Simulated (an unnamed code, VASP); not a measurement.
# Cross-check of SnS between VASP and the unnamed code, part 2 of 2

One calculation is typed for both programs; each brings its own data sets. How far apart do they land? Of the first pair: The structure shown is the start of the unnamed-code relaxation below; VASP solves that cell, so the two are compared at the walk's first step.

VASP 6.6.1 and the unnamed code.

So far: Starting point; the unnamed code: relaxation, PBE with D3(BJ); VASP: single point, PBE with D3(BJ), start cell, pair 1.

**3. VASP: single point, PBE with D3(BJ), start cell, pair 1 (continued)**

Level of this step: PBE with D3(BJ); plane waves and PAW (S, Sn_d) (VASP).

Numbers of over 12 decimals in the logs are rounded to 6 here.

From OUTCAR (step 3):

```text
ion  position               nearest neighbor table
   1  0.853  0.250  0.475-   7 2.67   8 2.70   8 2.70   8 3.23   8 3.23
   2  0.647  0.750  0.975-   8 2.67   7 2.70   7 2.70   7 3.23   7 3.23
   3  0.353  0.250  0.025-   5 2.67   6 2.70   6 2.70   6 3.23   6 3.23
   4  0.147  0.750  0.525-   6 2.67   5 2.70   5 2.70   5 3.23   5 3.23
   5  0.118  0.250  0.113-   3 2.67   4 2.70   4 2.70   4 3.23   4 3.23   8 3.48   8 3.48
   6  0.382  0.750  0.613-   4 2.67   3 2.70   3 2.70   3 3.23   3 3.23   7 3.48   7 3.48
   7  0.618  0.250  0.387-   1 2.67   2 2.70   2 2.70   2 3.23   2 3.23   6 3.48   6 3.48
   8  0.882  0.750  0.887-   2 2.67   1 2.70   1 2.70   1 3.23   1 3.23   5 3.48   5 3.48

  LATTYP: Found a simple orthorhombic cell.
 ALAT       =     4.0388910000
 B/A-ratio  =     1.0558779625
 C/A-ratio  =     2.7879754616

 Subroutine GETGRP returns: Found  8 space group operations
 (whereof  2 operations were pure point group operations)

The static configuration has the point symmetry S_2 .
 The point group associated with its full space group is D_2h.

 Found    243 irreducible k-points:

   k-points           NKPTS =    243   k-points in BZ     NKDIM =    243   number of bands    NBANDS=     49

   dimension x,y,z NGX =    80 NGY =   28 NGZ =   28
   dimension x,y,z NGXF=   160 NGYF=   56 NGZF=   56

   ENCUT  =  400.0 eV  29.40 Ry    5.42 a.u.  18.36  6.59  6.95*2*pi/ulx,y,z

   NELECT =      80.0000    total number of electrons

 k-points in reciprocal lattice and weights: Automatic mesh
   0.00000000  0.00000000  0.00000000       0.001
   0.25000000  0.00000000  0.00000000       0.002
   0.50000000  0.00000000  0.00000000       0.001
   0.00000000  0.06250000  0.00000000       0.002
   0.25000000  0.06250000  0.00000000       0.004
   0.50000000  0.06250000  0.00000000       0.002
   0.00000000  0.12500000  0.00000000       0.002
   0.25000000  0.12500000  0.00000000       0.004
   0.50000000  0.12500000  0.00000000       0.002
[...]
0.25000000  0.50000000  0.50000000       0.002
   0.50000000  0.50000000  0.50000000       0.001

 average (electrostatic) potential at core
       1 -85.1617       2 -85.1617       3 -85.1617       4 -85.1617       5-100.7147
       6-100.7147       7-100.7147       8-100.7147

 E-fermi :   6.5634

 k-point     1 :       0.0000    0.0000    0.0000
  band No.  band energies     occupation
    ...
     36       4.1027      2.00000
     37       4.2444      2.00000
     38       4.8908      2.00000
     39       5.4321      2.00000
     40       5.5180      2.00000
     41       7.0014      0.00000
     42       9.2735      0.00000
     43       9.2954      0.00000
     44       9.2987      0.00000
     45       9.6295      0.00000
    ...

 k-point     2 :       0.2500    0.0000    0.0000
  band No.  band energies     occupation
    ...
     36       4.0199      2.00000
     37       4.1818      2.00000
     38       4.3692      2.00000
     39       5.4613      2.00000
     40       5.5234      2.00000
     41       7.7108      0.00000
     42       9.0331      0.00000
     43       9.1152      0.00000
     44       9.4427      0.00000
     45       9.8876      0.00000
    ...

 k-point     3 :       0.5000    0.0000    0.0000
  band No.  band energies     occupation
    ...
     36       3.9176      2.00000
     37       4.0139      2.00000
     38       4.0139      2.00000
     39       5.5089      2.00000
     40       5.5089      2.00000
     41       8.8031      0.00000
     42       8.8031      0.00000
     43       9.0293      0.00000
     44       9.0293      0.00000
     45      10.2328      0.00000
    ...

 Edisp (eV)   -2.72108

  Total      -1.85813    -1.52962    -1.00346     0.00000     0.00000     0.00000
  in kB     -15.34966   -12.63583    -8.28938     0.00000     0.00000     0.00000
  external pressure =      -12.09 kB  Pullay stress =        0.00 kB

  energy-cutoff  :      400.00
  volume of cell :      193.95
      direct lattice vectors                 reciprocal lattice vectors
    11.260329000  0.000000000  0.000000000     0.088807352  0.000000000  0.000000000
     0.000000000  4.038891000  0.000000000     0.000000000  0.247592718  0.000000000
     0.000000000  0.000000000  4.264576000     0.000000000  0.000000000  0.234489900

 POSITION                                       TOTAL-FORCE (eV/Angst)
 -----------------------------------------------------------------------------------
      9.60442      1.00972      2.02471        -0.081402      0.000000      0.022041
      7.28607      3.02917      4.15700         0.081402     -0.000000      0.022041
      3.97425      1.00972      0.10758        -0.081402      0.000000     -0.022041
      1.65591      3.02917      2.23987         0.081402      0.000000     -0.022041
      1.33205      1.00972      0.48098         0.108188      0.000000      0.028608
      4.29811      3.02917      2.61327        -0.108188      0.000000      0.028608
      6.96221      1.00972      1.65130         0.108188      0.000000     -0.028608
      9.92828      3.02917      3.78359        -0.108188      0.000000     -0.028608
 -----------------------------------------------------------------------------------
    total drift:                                0.000590      0.000934     -0.000923

  FREE ENERGIE OF THE ION-ELECTRON SYSTEM (eV)
  ---------------------------------------------------
  free  energy   TOTEN  =       -38.1235435726 eV

  energy  without entropy=      -38.1235435726  energy(sigma->0) =      -38.12354357

 total charge
# of ion       s       p       d       tot
------------------------------------------
    1        1.354   2.336   0.000   3.690
    2        1.354   2.336   0.000   3.690
    3        1.354   2.336   0.000   3.690
    4        1.354   2.336   0.000   3.690
    5        1.351   0.721  10.004  12.075
    6        1.351   0.721  10.004  12.075
    7        1.351   0.721  10.004  12.075
    8        1.351   0.721  10.004  12.075
--------------------------------------------------
tot         10.818  12.229  40.016  63.062

[... 3 further parts left out ...]
```

The run ends at a pressure of -1.21 GPa, with forces up to 0.11 eV/Å.

**4. Comparison**

Known differences besides the potentials themselves: the cutoff is 420 eV in the unnamed code and 400 eV in VASP. Total energies have different zeros and are not compared.

Forces (eV/Å; atoms numbered as in POSCAR):

```csv
atom,"unnamed code x, y, z","VASP x, y, z"
S1,"-0.082, 0.000, 0.027","-0.081, 0.000, 0.022"
S2,"0.082, 0.000, 0.027","0.081, 0.000, 0.022"
S3,"-0.082, 0.000, -0.027","-0.081, 0.000, -0.022"
S4,"0.082, 0.000, -0.027","0.081, 0.000, -0.022"
Sn5,"0.111, 0.000, 0.036","0.108, 0.000, 0.029"
Sn6,"-0.111, 0.000, 0.036","-0.108, 0.000, 0.029"
Sn7,"0.111, 0.000, -0.036","0.108, 0.000, -0.029"
Sn8,"-0.111, 0.000, -0.036","-0.108, 0.000, -0.029"
```

The forces differ by 3.8 meV/Å r.m.s., which is 6.6 % of the r.m.s. force of 0.057 eV/Å (both taken over all components).

**5. The unnamed code: relaxation, PBE with D3(BJ)**

This run makes the geometry at which the two programs are then compared. The cell compared in this pair holds 191.45 Å³, against 193.95 Å³ for the pair before.

The structure compared here is the end of the unnamed-code relaxation.

This is the run of step 2 again, met here at its other cell.

**6. VASP: single point, PBE with D3(BJ), cell relaxed in part, pair 2**

The same cell, functional, mesh and smearing now go to VASP, with its own data sets.

File INCAR:

```
SYSTEM = SnS
PREC = Accurate
ENCUT = 500
EDIFF = 1E-06
NELM = 120
ISMEAR = 0
SIGMA = 0.02
LREAL = .FALSE.
ALGO = Normal
GGA = PE
IVDW = 12
NBANDS = 49
LORBIT = 11
LWAVE = .FALSE.
LCHARG = .FALSE.
ISIF = 2
LASPH = .TRUE.
GGA_COMPAT = .FALSE.
EFERMI = MIDGAP
KPAR = 2
```

File POSCAR:

```
SnS
1.0
   11.2603290067      0.0000000000      0.0000000000
    0.0000000000      4.0388914937      0.0000000000
    0.0000000000      0.0000000000      4.2096872202
S Sn
4 4
Direct
    0.8520034034      0.2500000000      0.4767736123
    0.6479965966      0.7500000000      0.9767736123
    0.3520034034      0.2500000000      0.0232263877
    0.1479965966      0.7500000000      0.5232263877
    0.1196998077      0.2500000000      0.1048669623
    0.3803001923      0.7500000000      0.6048669623
    0.6196998077      0.2500000000      0.3951330377
    0.8803001923      0.7500000000      0.8951330377
```

File KPOINTS:

```
Automatic mesh
0
Gamma
4 16 16
0 0 0
```

The projector-augmented-wave data sets are S and Sn_d (PBE family, release 64).

Launch:

```bash
$ mpirun -np 2 vasp_std
```

Output:

```text
[... set-up lines as in an earlier step ...]
 entering main loop
       N       E                     dE             d eps       ncg     rms          rms(c)
DAV:   1     0.893432530149E+03    0.89343E+03   -0.36295E+04 25586   0.215E+03
DAV:   2     0.123060808845E+03   -0.77037E+03   -0.74588E+03 23854   0.621E+02
DAV:   3    -0.254478480481E+02   -0.14851E+03   -0.14166E+03 28459   0.211E+02
DAV:   4    -0.362549715661E+02   -0.10807E+02   -0.10618E+02 28372   0.571E+01
[...]
DAV:  12    -0.353762841389E+02    0.16572E-04   -0.77097E-05 31185   0.454E-02    0.128E-02
DAV:  13    -0.353762866538E+02   -0.25149E-05   -0.98311E-06 23193   0.131E-02    0.484E-03
DAV:  14    -0.353762868082E+02   -0.15445E-06   -0.68429E-07 17241   0.580E-03
   1 F= -.38133188E+02 E0= -.38133188E+02  d E =-.189804-139
```

Parts of OUTCAR (step 6):

```text
 Edisp (eV)   -2.75690

  Total      -0.71902    -0.70690    -0.03507     0.00000     0.00000     0.00000
  in kB      -6.01708    -5.91570    -0.29352     0.00000     0.00000     0.00000
  external pressure =       -4.08 kB  Pullay stress =        0.00 kB

 POSITION                                       TOTAL-FORCE (eV/Angst)
 -----------------------------------------------------------------------------------
      9.59384      1.00972      2.00707         0.000874     -0.000000     -0.005315
      7.29665      3.02917      4.11191        -0.000874     -0.000000     -0.005315
      3.96367      1.00972      0.09778         0.000874     -0.000000      0.005315
      1.66649      3.02917      2.20262        -0.000874     -0.000000      0.005315
      1.34786      1.00972      0.44146        -0.002411      0.000000     -0.005656
      4.28231      3.02917      2.54630         0.002411     -0.000000     -0.005656
      6.97802      1.00972      1.66339        -0.002411     -0.000000      0.005656
      9.91247      3.02917      3.76823         0.002411     -0.000000      0.005656
 -----------------------------------------------------------------------------------
    total drift:                                0.000000      0.000000     -0.000000

  FREE ENERGIE OF THE ION-ELECTRON SYSTEM (eV)
  ---------------------------------------------------
  free  energy   TOTEN  =       -38.1331876035 eV

  energy  without entropy=      -38.1331876035  energy(sigma->0) =      -38.13318760

[... 1 part as in an earlier step ...]

[... 2 further parts left out ...]
[key lines of the parts left out:]
E-fermi :   6.7316
```

The run ends at a pressure of -0.41 GPa, with forces up to 0.0061 eV/Å.

**7. Side by side**

What differs besides the data sets and the points named for the pairs above, as far as they apply: the cutoff is 420 eV in the unnamed code and 500 eV in VASP; the unnamed code's pressure holds a Pulay correction, VASP's none. Total energies have different zeros and are not compared.

The two programs side by side:

```csv
quantity,unnamed code,VASP,difference
pressure (GPa),-0.36,-0.41,+0.05
gap on the k mesh (eV),0.713,0.706,+0.007
```

The largest component of a force difference here is 6 meV/Å. A gap on the mesh is an upper bound, since the band edges may lie between its points.

**8. Results**

```json
{"r.m.s. force difference (single point, PBE with D3(BJ), start cell, pair 1)": "3.8 meV/Å", "difference in gap on the k mesh (single point, PBE with D3(BJ), cell relaxed in part, pair 2)": "0.0075 eV"}
```

What this shows: The r.m.s. force difference is 3.8 meV/Å (single point, PBE with D3(BJ), start cell, pair 1), within the 12 meV/Å picked in this series as the mark of a large difference. Such differences can come from data sets, numerical settings and the points named under the comparisons, not from the functional's error against experiment.

[Lines on the potential files, build, host, timing and source positions are cut from VASP's logs without a mark.]

[Logs are printed without paths, hosts, clocks, repeated set-up lines and the standing remarks that a program may print on its own settings, such as how far it seeks lower states.]

[Hosts, paths, dates, database ids (printed as entryN), source tags and the programs' standing remarks are cut or masked in the printed files.]

[VASP runs that did not converge can be left out without a line of their own.]
